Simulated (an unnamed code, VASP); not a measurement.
# Mg11B24C24 (V_Mg hop (2.8 A)): VASP beside the unnamed code, part 2 of 3

Aim: how closely do two programs agree when they are given the same cell, functional and k mesh? The unnamed-code run is a path of several images between two structures; VASP solves one of them, and the two are compared there.

VASP 6.6.1 and the unnamed code.

So far: The structure; the unnamed code: path of images, PBEsol.

**3. VASP: single point, PBEsol, pair 1**

Level of this step: PBEsol; plane waves and PAW (Mg, B, C) (VASP).

The same cell, functional and mesh now go to VASP, with its own data sets.

Lines of VASP's logs that name or quote its potential files are left out.

Input file INCAR:

```
SYSTEM = Mg11B24C24
PREC = Accurate
ENCUT = 520
EDIFF = 1E-06
NELM = 120
ISMEAR = 0
SIGMA = 0.01
LREAL = Auto
ALGO = Normal
GGA = PS
NBANDS = 136
LORBIT = 11
LWAVE = .FALSE.
LCHARG = .FALSE.
ISIF = 2
LASPH = .TRUE.
GGA_COMPAT = .FALSE.
EFERMI = MIDGAP
```

Input file POSCAR:

```
Mg11B24C24
1.0
    4.6170489593      7.1710112019      0.0000000000
   -4.6170489593      7.1710112019      0.0000000000
    0.0000000000      0.0000000000      8.2976884727
Mg B C
11 24 24
Direct
    0.9996928528      0.5002519805      0.1658030432
    0.4996707758      0.0002979035      0.1655788844
    0.9996774206      0.0002801865      0.9993535549
    0.4996697992      0.5002933577      0.9914339999
    0.9996811570      0.5002636763      0.5002112352
    0.4996788874      0.0002863056      0.5003993599
    0.9996929112      0.0002705529      0.3325450225
    0.4996524276      0.5003030596      0.3963979861
    0.9996697150      0.5002832065      0.8334124645
    0.4996730321      0.0002925793      0.8329952399
    0.9997048265      0.0002625421      0.6661043034
    0.3022255729      0.4319287676      0.1680001611
    0.8012102454      0.9299912059      0.1662420811
    0.1981409777      0.0705817932      0.1662332835
    0.6971315618      0.5686408299      0.1679906404
    0.4323873933      0.8004677440      0.9995671084
    0.9271038923      0.3008339468      0.9994365901
    0.0722373036      0.6997262095      0.9994473160
    0.5669728910      0.2001104178      0.9995742188
    0.2941771656      0.4222340706      0.5030116536
    0.8003526206      0.9303419287      0.4997021777
    0.1990009287      0.0702359956      0.4996938622
    0.7051761297      0.5783258396      0.5029994816
    0.4346863821      0.8016253110      0.3333885104
    0.9280400182      0.3020657161      0.3331972524
    0.0712976069      0.6984917358      0.3332050859
    0.5646765978      0.1989548966      0.3333968260
    0.3010018154      0.4300782028      0.8310431300
    0.8010868544      0.9301883661      0.8325564430
    0.1982642766      0.0703858406      0.8325502967
    0.6983462106      0.5704848850      0.8310319220
    0.4340356526      0.7967872748      0.6673140379
    0.9273797188      0.3037727297      0.6661833616
    0.0719604119      0.6967813799      0.6661908335
    0.5653243988      0.2037900043      0.6673211483
    0.0038698712      0.2160915757      0.1663272855
    0.5074543575      0.7171642845      0.1673667317
    0.4919057843      0.2834098362      0.1673704676
    0.9954760125      0.7844641717      0.1663328293
    0.2177840258      0.5076319377      0.9999912024
    0.7166697664      0.0060340272      0.9997643922
    0.2826887510      0.9945417179      0.9997605357
    0.7815693022      0.4929301711      0.9999850561
    0.0049331369      0.2165665869      0.4996702411
    0.5157756272      0.7263744336      0.5007659680
    0.4835860471      0.2741992703      0.5007698245
    0.9944132260      0.7839881236      0.4996754233
    0.2142605287      0.5040415147      0.3346911624
    0.7162674747      0.0062232389      0.3325763565
    0.2830932740      0.9943547375      0.3325717770
    0.7850936107      0.4965188064      0.3346842930
    0.0042207908      0.2161821559      0.8328285670
    0.5092415964      0.7195397779      0.8338019706
    0.4901150058      0.2810318861      0.8338057066
    0.9951252398      0.7843733052      0.8328336286
    0.2106135501      0.5013440604      0.6669405604
    0.7162102177      0.0080775925      0.6665745549
    0.2831499954      0.9924985488      0.6665708189
    0.7887365216      0.4992115432      0.6669340526
```

Input file KPOINTS:

```
Automatic mesh
0
Gamma
1 1 1
0 0 0
```

Potentials, in the order of the species: Mg, B and C (PBE family, release 64).

On the command line:

```sh
$ export OMP_NUM_THREADS=3
$ mpirun -np 1 vasp_gam
```

Numbers of over 12 decimals in the logs are rounded to 6 here.

The log of the run:

```text
[banner, memory and clock lines left out]
running    1 mpi-ranks, on    1 nodes
[...]
Offloading initialized ...    1 GPUs detected
[...]
|                                                                             |
|               ----> ADVICE to this user running VASP <----                  |
|                                                                             |
|     You enforced a specific xc type in the INCAR file but a different       |
|     [... a line on the potential file left out ...]
|     I HOPE YOU KNOW WHAT YOU ARE DOING!                                     |
|                                                                             |

 LDA part: xc-table for (Slater+PW92), standard interpolation
 POSCAR, INCAR and KPOINTS ok, starting setup
[...]
entering main loop
       N       E                     dE             d eps       ncg     rms          rms(c)
DAV:   1     0.128524012690E+04    0.12852E+04   -0.97338E+04   272   0.133E+03
DAV:   2    -0.294940588172E+03   -0.15802E+04   -0.14558E+04   416   0.290E+02
DAV:   3    -0.466318214826E+03   -0.17138E+03   -0.16770E+03   336   0.916E+01
DAV:   4    -0.471809138164E+03   -0.54909E+01   -0.54765E+01   320   0.170E+01
[...]
DAV:  13    -0.426304092850E+03   -0.15642E-04   -0.77882E-05   328   0.258E-02    0.151E-02
DAV:  14    -0.426304102854E+03   -0.10003E-04   -0.28866E-05   312   0.132E-02    0.407E-03
DAV:  15    -0.426304103546E+03   -0.69245E-06   -0.14291E-06   216   0.355E-03
   1 F= -.42630410E+03 E0= -.42630410E+03  d E =0.000000E+00
```

Parts of OUTCAR (step 3):

```text
  Total       -1.9075991      3.0828292    -14.0540627      0.6347185     -0.0025741     -0.0080612
  in kB       -5.5624444      8.9893449    -40.9808034      1.8508011     -0.0075059     -0.0235060
  external PRESSURE =     -12.5179676 kB  Pullay stress =       0.0000000 kB

 POSITION                                       TOTAL-FORCE (eV/Angst)
 -----------------------------------------------------------------------------------
      2.30594     10.75612      1.37578         0.000135      0.000354      0.018437
      2.30563      3.58528      1.37392         0.001169      0.000251      0.018960
      4.61427      7.17071      8.29232        -0.000090      0.000144      0.015163
     -0.00288      7.17075      8.22661         0.000626     -0.000041     -0.079944
      2.30583     10.75612      4.15060        -0.000480      0.000417      0.023245
      2.30572      3.58526      4.15216        -0.000507      0.000083      0.024826
      4.61438      7.17075      2.75935        -0.000672     -0.000047      0.018833
     -0.00300      7.17069      3.28919         0.000915     -0.000037     -1.040354
      2.30569     10.75618      6.91540         0.000656      0.000009      0.015837
      2.30566      3.58526      6.91193        -0.000276      0.000221      0.010322
      4.61447      7.17078      5.52713         0.000237     -0.000310      0.012112
     -0.59885      5.26463      1.39401        -0.010083      0.018089      0.013330
     -0.59459     12.41447      1.37943         0.002713     -0.003141      0.012531
      0.58895      1.92701      1.37935        -0.001447      0.003300      0.013151
[...]
-----------------------------------------------------------------------------------
    total drift:                               -0.024231     -0.002487     -0.009929

  FREE ENERGIE OF THE ION-ELECTRON SYSTEM (eV)
  ---------------------------------------------------
  free  energy   TOTEN  =      -426.3041035461 eV

  energy  without entropy=     -426.3041035461  energy(sigma->0) =     -426.30410355

[... 2 further parts left out ...]
[key lines of the parts left out:]
E-fermi :   4.2696
```

The run ends at a pressure of -1.25 GPa, with forces up to 1.0 eV/Å.

**4. Comparison**

Known differences besides the potentials themselves: fixed occupations in the unnamed code, narrow Gaussian smearing in VASP; the data sets hold 278 valence electrons in the unnamed code (on its default PAW (the set named soft_2) files) and 190 in VASP; the cutoff is 420 eV in the unnamed code and 520 eV in VASP (PREC = Accurate, projectors in real space); the unnamed code makes its cores anew for this functional, VASP keeps those of its PBE data sets. Total energies have different zeros and are not compared.

Forces on 10 of the 59 atoms, those with the largest forces and the largest differences (eV/Å; atoms numbered as in POSCAR):

```
atom        unnamed x, y, z           VASP x, y, z
 Mg4   0.000, 0.000, -0.084   0.001, 0.000, -0.080
 Mg8   0.000, 0.000, -1.028   0.001, 0.000, -1.040
 B20   -0.002, 0.146, 0.038   -0.001, 0.141, 0.039
 B23   0.002, -0.145, 0.038   0.002, -0.141, 0.040
 B35   -0.012, 0.052, 0.012   -0.008, 0.055, 0.013
 C41  -0.006, -0.004, 0.020  -0.017, -0.022, 0.017
 C42    0.006, 0.004, 0.019    0.012, 0.023, 0.017
 C45   0.013, -0.138, 0.018   0.011, -0.137, 0.021
 C46   -0.013, 0.138, 0.018   -0.017, 0.138, 0.020
 C47   -0.006, 0.003, 0.019   -0.015, 0.018, 0.019
```

The forces differ by 4.7 meV/Å r.m.s., which is 5.6 % of the r.m.s. force of 0.083 eV/Å (both taken over all components).

**5. The unnamed code: path of images, PBEsol**

A single point takes one fixed geometry, so differences don't come from the geometry; what else differs is listed under the comparison.

The unnamed-code run is a path of several images between two structures; VASP solves one of them, and the two are compared there.

This is the run of step 2 again, met here at its other cell.

**6. VASP: single point, PBEsol, pair 2**

The same cell, functional and mesh now go to VASP, with its own data sets.

INCAR is that of step 3.

Input file POSCAR:

```
Mg11B24C24
1.0
    4.6170489593      7.1710112019      0.0000000000
   -4.6170489593      7.1710112019      0.0000000000
    0.0000000000      0.0000000000      8.2976884727
Mg B C
11 24 24
Direct
    0.9996929343      0.5002472971      0.1656615580
    0.4996682123      0.0002964230      0.1654810258
    0.9996743008      0.0002800990      0.9995223971
    0.4996683899      0.5002928147      0.9963527192
    0.9996779274      0.5002617463      0.5000135898
    0.4996761622      0.0002859629      0.5000758963
    0.9996920507      0.0002690426      0.3325755129
    0.4996411916      0.5003087176      0.4473419329
    0.9996665254      0.5002830492      0.8337355666
    0.4996698426      0.0002924220      0.8335062256
    0.9997055757      0.0002602590      0.6663895636
    0.3022686289      0.4312546988      0.1684059367
    0.8013822286      0.9299652272      0.1663678993
    0.1979643793      0.0706059724      0.1663584991
    0.6970854009      0.5693139596      0.1683944878
    0.4325893039      0.8007926768      0.9996559283
    0.9268585092      0.3009238428      0.9995613236
    0.0724776072      0.6996346994      0.9995732546
    0.5667668222      0.1997839257      0.9996637618
    0.2905486932      0.4180764723      0.5019078523
    0.8003653645      0.9304044880      0.4996802439
    0.1989834776      0.0701728444      0.4996713258
    0.7087983432      0.5824782619      0.5018941135
    0.4354353860      0.8010797651      0.3326502325
    0.9278401351      0.3028344171      0.3332402764
    0.0714923096      0.6977211032      0.3332489535
    0.5639233510      0.1994996651      0.3326592712
    0.3015656561      0.4303461835      0.8311226702
    0.8013950581      0.9299882364      0.8327023873
    0.1979510172      0.0705850297      0.8326961205
    0.6977779328      0.5702150663      0.8311100161
    0.4348981823      0.7987522403      0.6676027930
    0.9275254307      0.3037399726      0.6661482916
    0.0718089855      0.6968123211      0.6661561251
    0.5644583383      0.2018241071      0.6676102650
    0.0036797113      0.2163181322      0.1664291211
    0.5083896752      0.7185728482      0.1669203423
    0.4909673141      0.2819989864      0.1669243193
    0.9956613703      0.7842343293      0.1664351469
    0.2181985347      0.5076353615      0.0000184389
    0.7169703445      0.0057931339      0.9997196810
    0.2823849745      0.9947809289      0.9997154629
    0.7811521290      0.4929249493      0.0000114490
    0.0047397545      0.2167704280      0.4996878364
    0.5188908844      0.7306525548      0.5007731989
    0.4804682961      0.2699197382      0.5007776580
    0.9946019383      0.7837815618      0.4996931391
    0.2131390383      0.5023982625      0.3346818827
    0.7164417448      0.0067035486      0.3325722590
    0.2829155502      0.9938731400      0.3325674384
    0.7862134663      0.4981602072      0.3346734466
    0.0038076398      0.2163635405      0.8328817143
    0.5090362876      0.7195363296      0.8336155331
    0.4903154665      0.2810326522      0.8336199922
    0.9955335887      0.7841886347      0.8328871375
    0.2107955581      0.5009664035      0.6664122205
    0.7164806280      0.0074751509      0.6667667771
    0.2828763407      0.9930999118      0.6667628001
    0.7885504473      0.4995864333      0.6664051101
```

KPOINTS is that of step 3.

The log of the run:

```text
[banner, memory and clock lines left out]
running    1 mpi-ranks, on    1 nodes
[...]
Offloading initialized ...    1 GPUs detected
[...]
[... a notice as in an earlier step ...]

 LDA part: xc-table for (Slater+PW92), standard interpolation
 POSCAR, INCAR and KPOINTS ok, starting setup
[...]
entering main loop
       N       E                     dE             d eps       ncg     rms          rms(c)
DAV:   1     0.128514056911E+04    0.12851E+04   -0.97349E+04   272   0.133E+03
DAV:   2    -0.294329350228E+03   -0.15795E+04   -0.14522E+04   416   0.290E+02
DAV:   3    -0.466091695931E+03   -0.17176E+03   -0.16814E+03   328   0.918E+01
DAV:   4    -0.471644866793E+03   -0.55532E+01   -0.55357E+01   328   0.169E+01
[...]
DAV:  13    -0.425784773254E+03   -0.93570E-06   -0.10712E-04   336   0.286E-02    0.161E-02
DAV:  14    -0.425784783775E+03   -0.10521E-04   -0.40154E-05   312   0.148E-02    0.441E-03
DAV:  15    -0.425784784698E+03   -0.92320E-06   -0.13977E-06   216   0.354E-03
   1 F= -.42578478E+03 E0= -.42578478E+03  d E =0.000000E+00
```

Parts of OUTCAR (step 6):

```text
  Total       -1.1040928      6.4474403    -14.9118281      0.3659233      0.0007567     -0.0024223
  in kB       -3.2194685     18.8003491    -43.4819957      1.0670103      0.0022064     -0.0070634
  external PRESSURE =      -9.3003717 kB  Pullay stress =       0.0000000 kB

 POSITION                                       TOTAL-FORCE (eV/Angst)
 -----------------------------------------------------------------------------------
      2.30596     10.75609      1.37461        -0.000141      0.000625      0.013138
      2.30562      3.58525      1.37311         0.000731      0.000233      0.008971
      4.61425      7.17068      8.29373        -0.000591      0.000164      0.010840
     -0.00288      7.17073      8.26742         0.000163     -0.000248     -0.050115
      2.30583     10.75608      4.14896        -0.000483      0.000126      0.020049
      2.30571      3.58523      4.14947        -0.000371      0.000100      0.021636
      4.61438      7.17073      2.75961        -0.000967     -0.000152      0.011380
     -0.00308      7.17065      3.71190         0.000560     -0.000368     -1.039482
      2.30568     10.75616      6.91808         0.000605     -0.000351      0.015785
      2.30565      3.58523      6.91618         0.000387      0.000035      0.010628
      4.61449      7.17077      5.52949         0.000024     -0.000696      0.009251
     -0.59553      5.26010      1.39738        -0.004313      0.019359      0.017591
     -0.59367     12.41551      1.38047         0.004880     -0.001097      0.007921
      0.58802      1.92592      1.38039        -0.004599      0.001004      0.008927
[...]
-----------------------------------------------------------------------------------
    total drift:                               -0.012591     -0.000079     -0.007797

  FREE ENERGIE OF THE ION-ELECTRON SYSTEM (eV)
  ---------------------------------------------------
  free  energy   TOTEN  =      -425.7847846978 eV

  energy  without entropy=     -425.7847846978  energy(sigma->0) =     -425.78478470

[... 1 part as in an earlier step ...]

[... 2 further parts left out ...]
[key lines of the parts left out:]
E-fermi :   4.2924
```

The run ends at a pressure of -0.93 GPa, with forces up to 1.0 eV/Å.

**7. Differences**

What differs besides the data sets and the points named for the pairs above, as far as they apply: the data sets hold 278 valence electrons in the unnamed code (on its default PAW (the set named soft_2) files) and 190 in VASP. Total energies have different zeros and are not compared.

Forces on 10 of the 59 atoms, those with the largest forces and the largest differences (eV/Å; atoms numbered as in POSCAR):

```
atom        unnamed x, y, z           VASP x, y, z
 Mg4   0.000, 0.000, -0.052   0.000, 0.000, -0.050
 Mg8   0.000, 0.000, -1.025   0.001, 0.000, -1.039
 B20    0.013, 0.059, 0.055    0.016, 0.049, 0.057
 B23  -0.012, -0.059, 0.056  -0.014, -0.049, 0.057
 C41  -0.003, -0.003, 0.017  -0.012, -0.022, 0.013
 C44  -0.001, -0.003, 0.015   0.005, -0.021, 0.015
 C45   0.014, -0.060, 0.036   0.014, -0.053, 0.041
 C46   -0.014, 0.060, 0.036   -0.014, 0.051, 0.043
 C47    0.001, 0.003, 0.015   -0.008, 0.021, 0.014
 C59    0.007, 0.024, 0.036    0.012, 0.035, 0.033
```

The forces differ by 4.9 meV/Å r.m.s., which is 6.1 % of the r.m.s. force of 0.080 eV/Å (both taken over all components).

**8. The unnamed code: path of images, PBEsol**

With cell and atoms fixed, the geometry can't cause a difference; cores, projectors, grids and the points listed under the comparison can.

The unnamed-code run is a path of several images between two structures; VASP solves one of them, and the two are compared there.

This is the run of step 2 again, met here at its other cell.

(Part 2 of 3 ends here.)

[Lines on the potential files, build, host, timing and source positions are cut from VASP's logs without a mark.]

[Logs are printed without paths, hosts, clocks, repeated set-up lines and the standing remarks that a program may print on its own settings, such as how far it seeks lower states.]

[Hosts, paths, dates, database ids (printed as entryN), source tags and the programs' standing remarks are cut or masked in the printed files.]

[VASP runs that did not converge can be left out without a line of their own.]
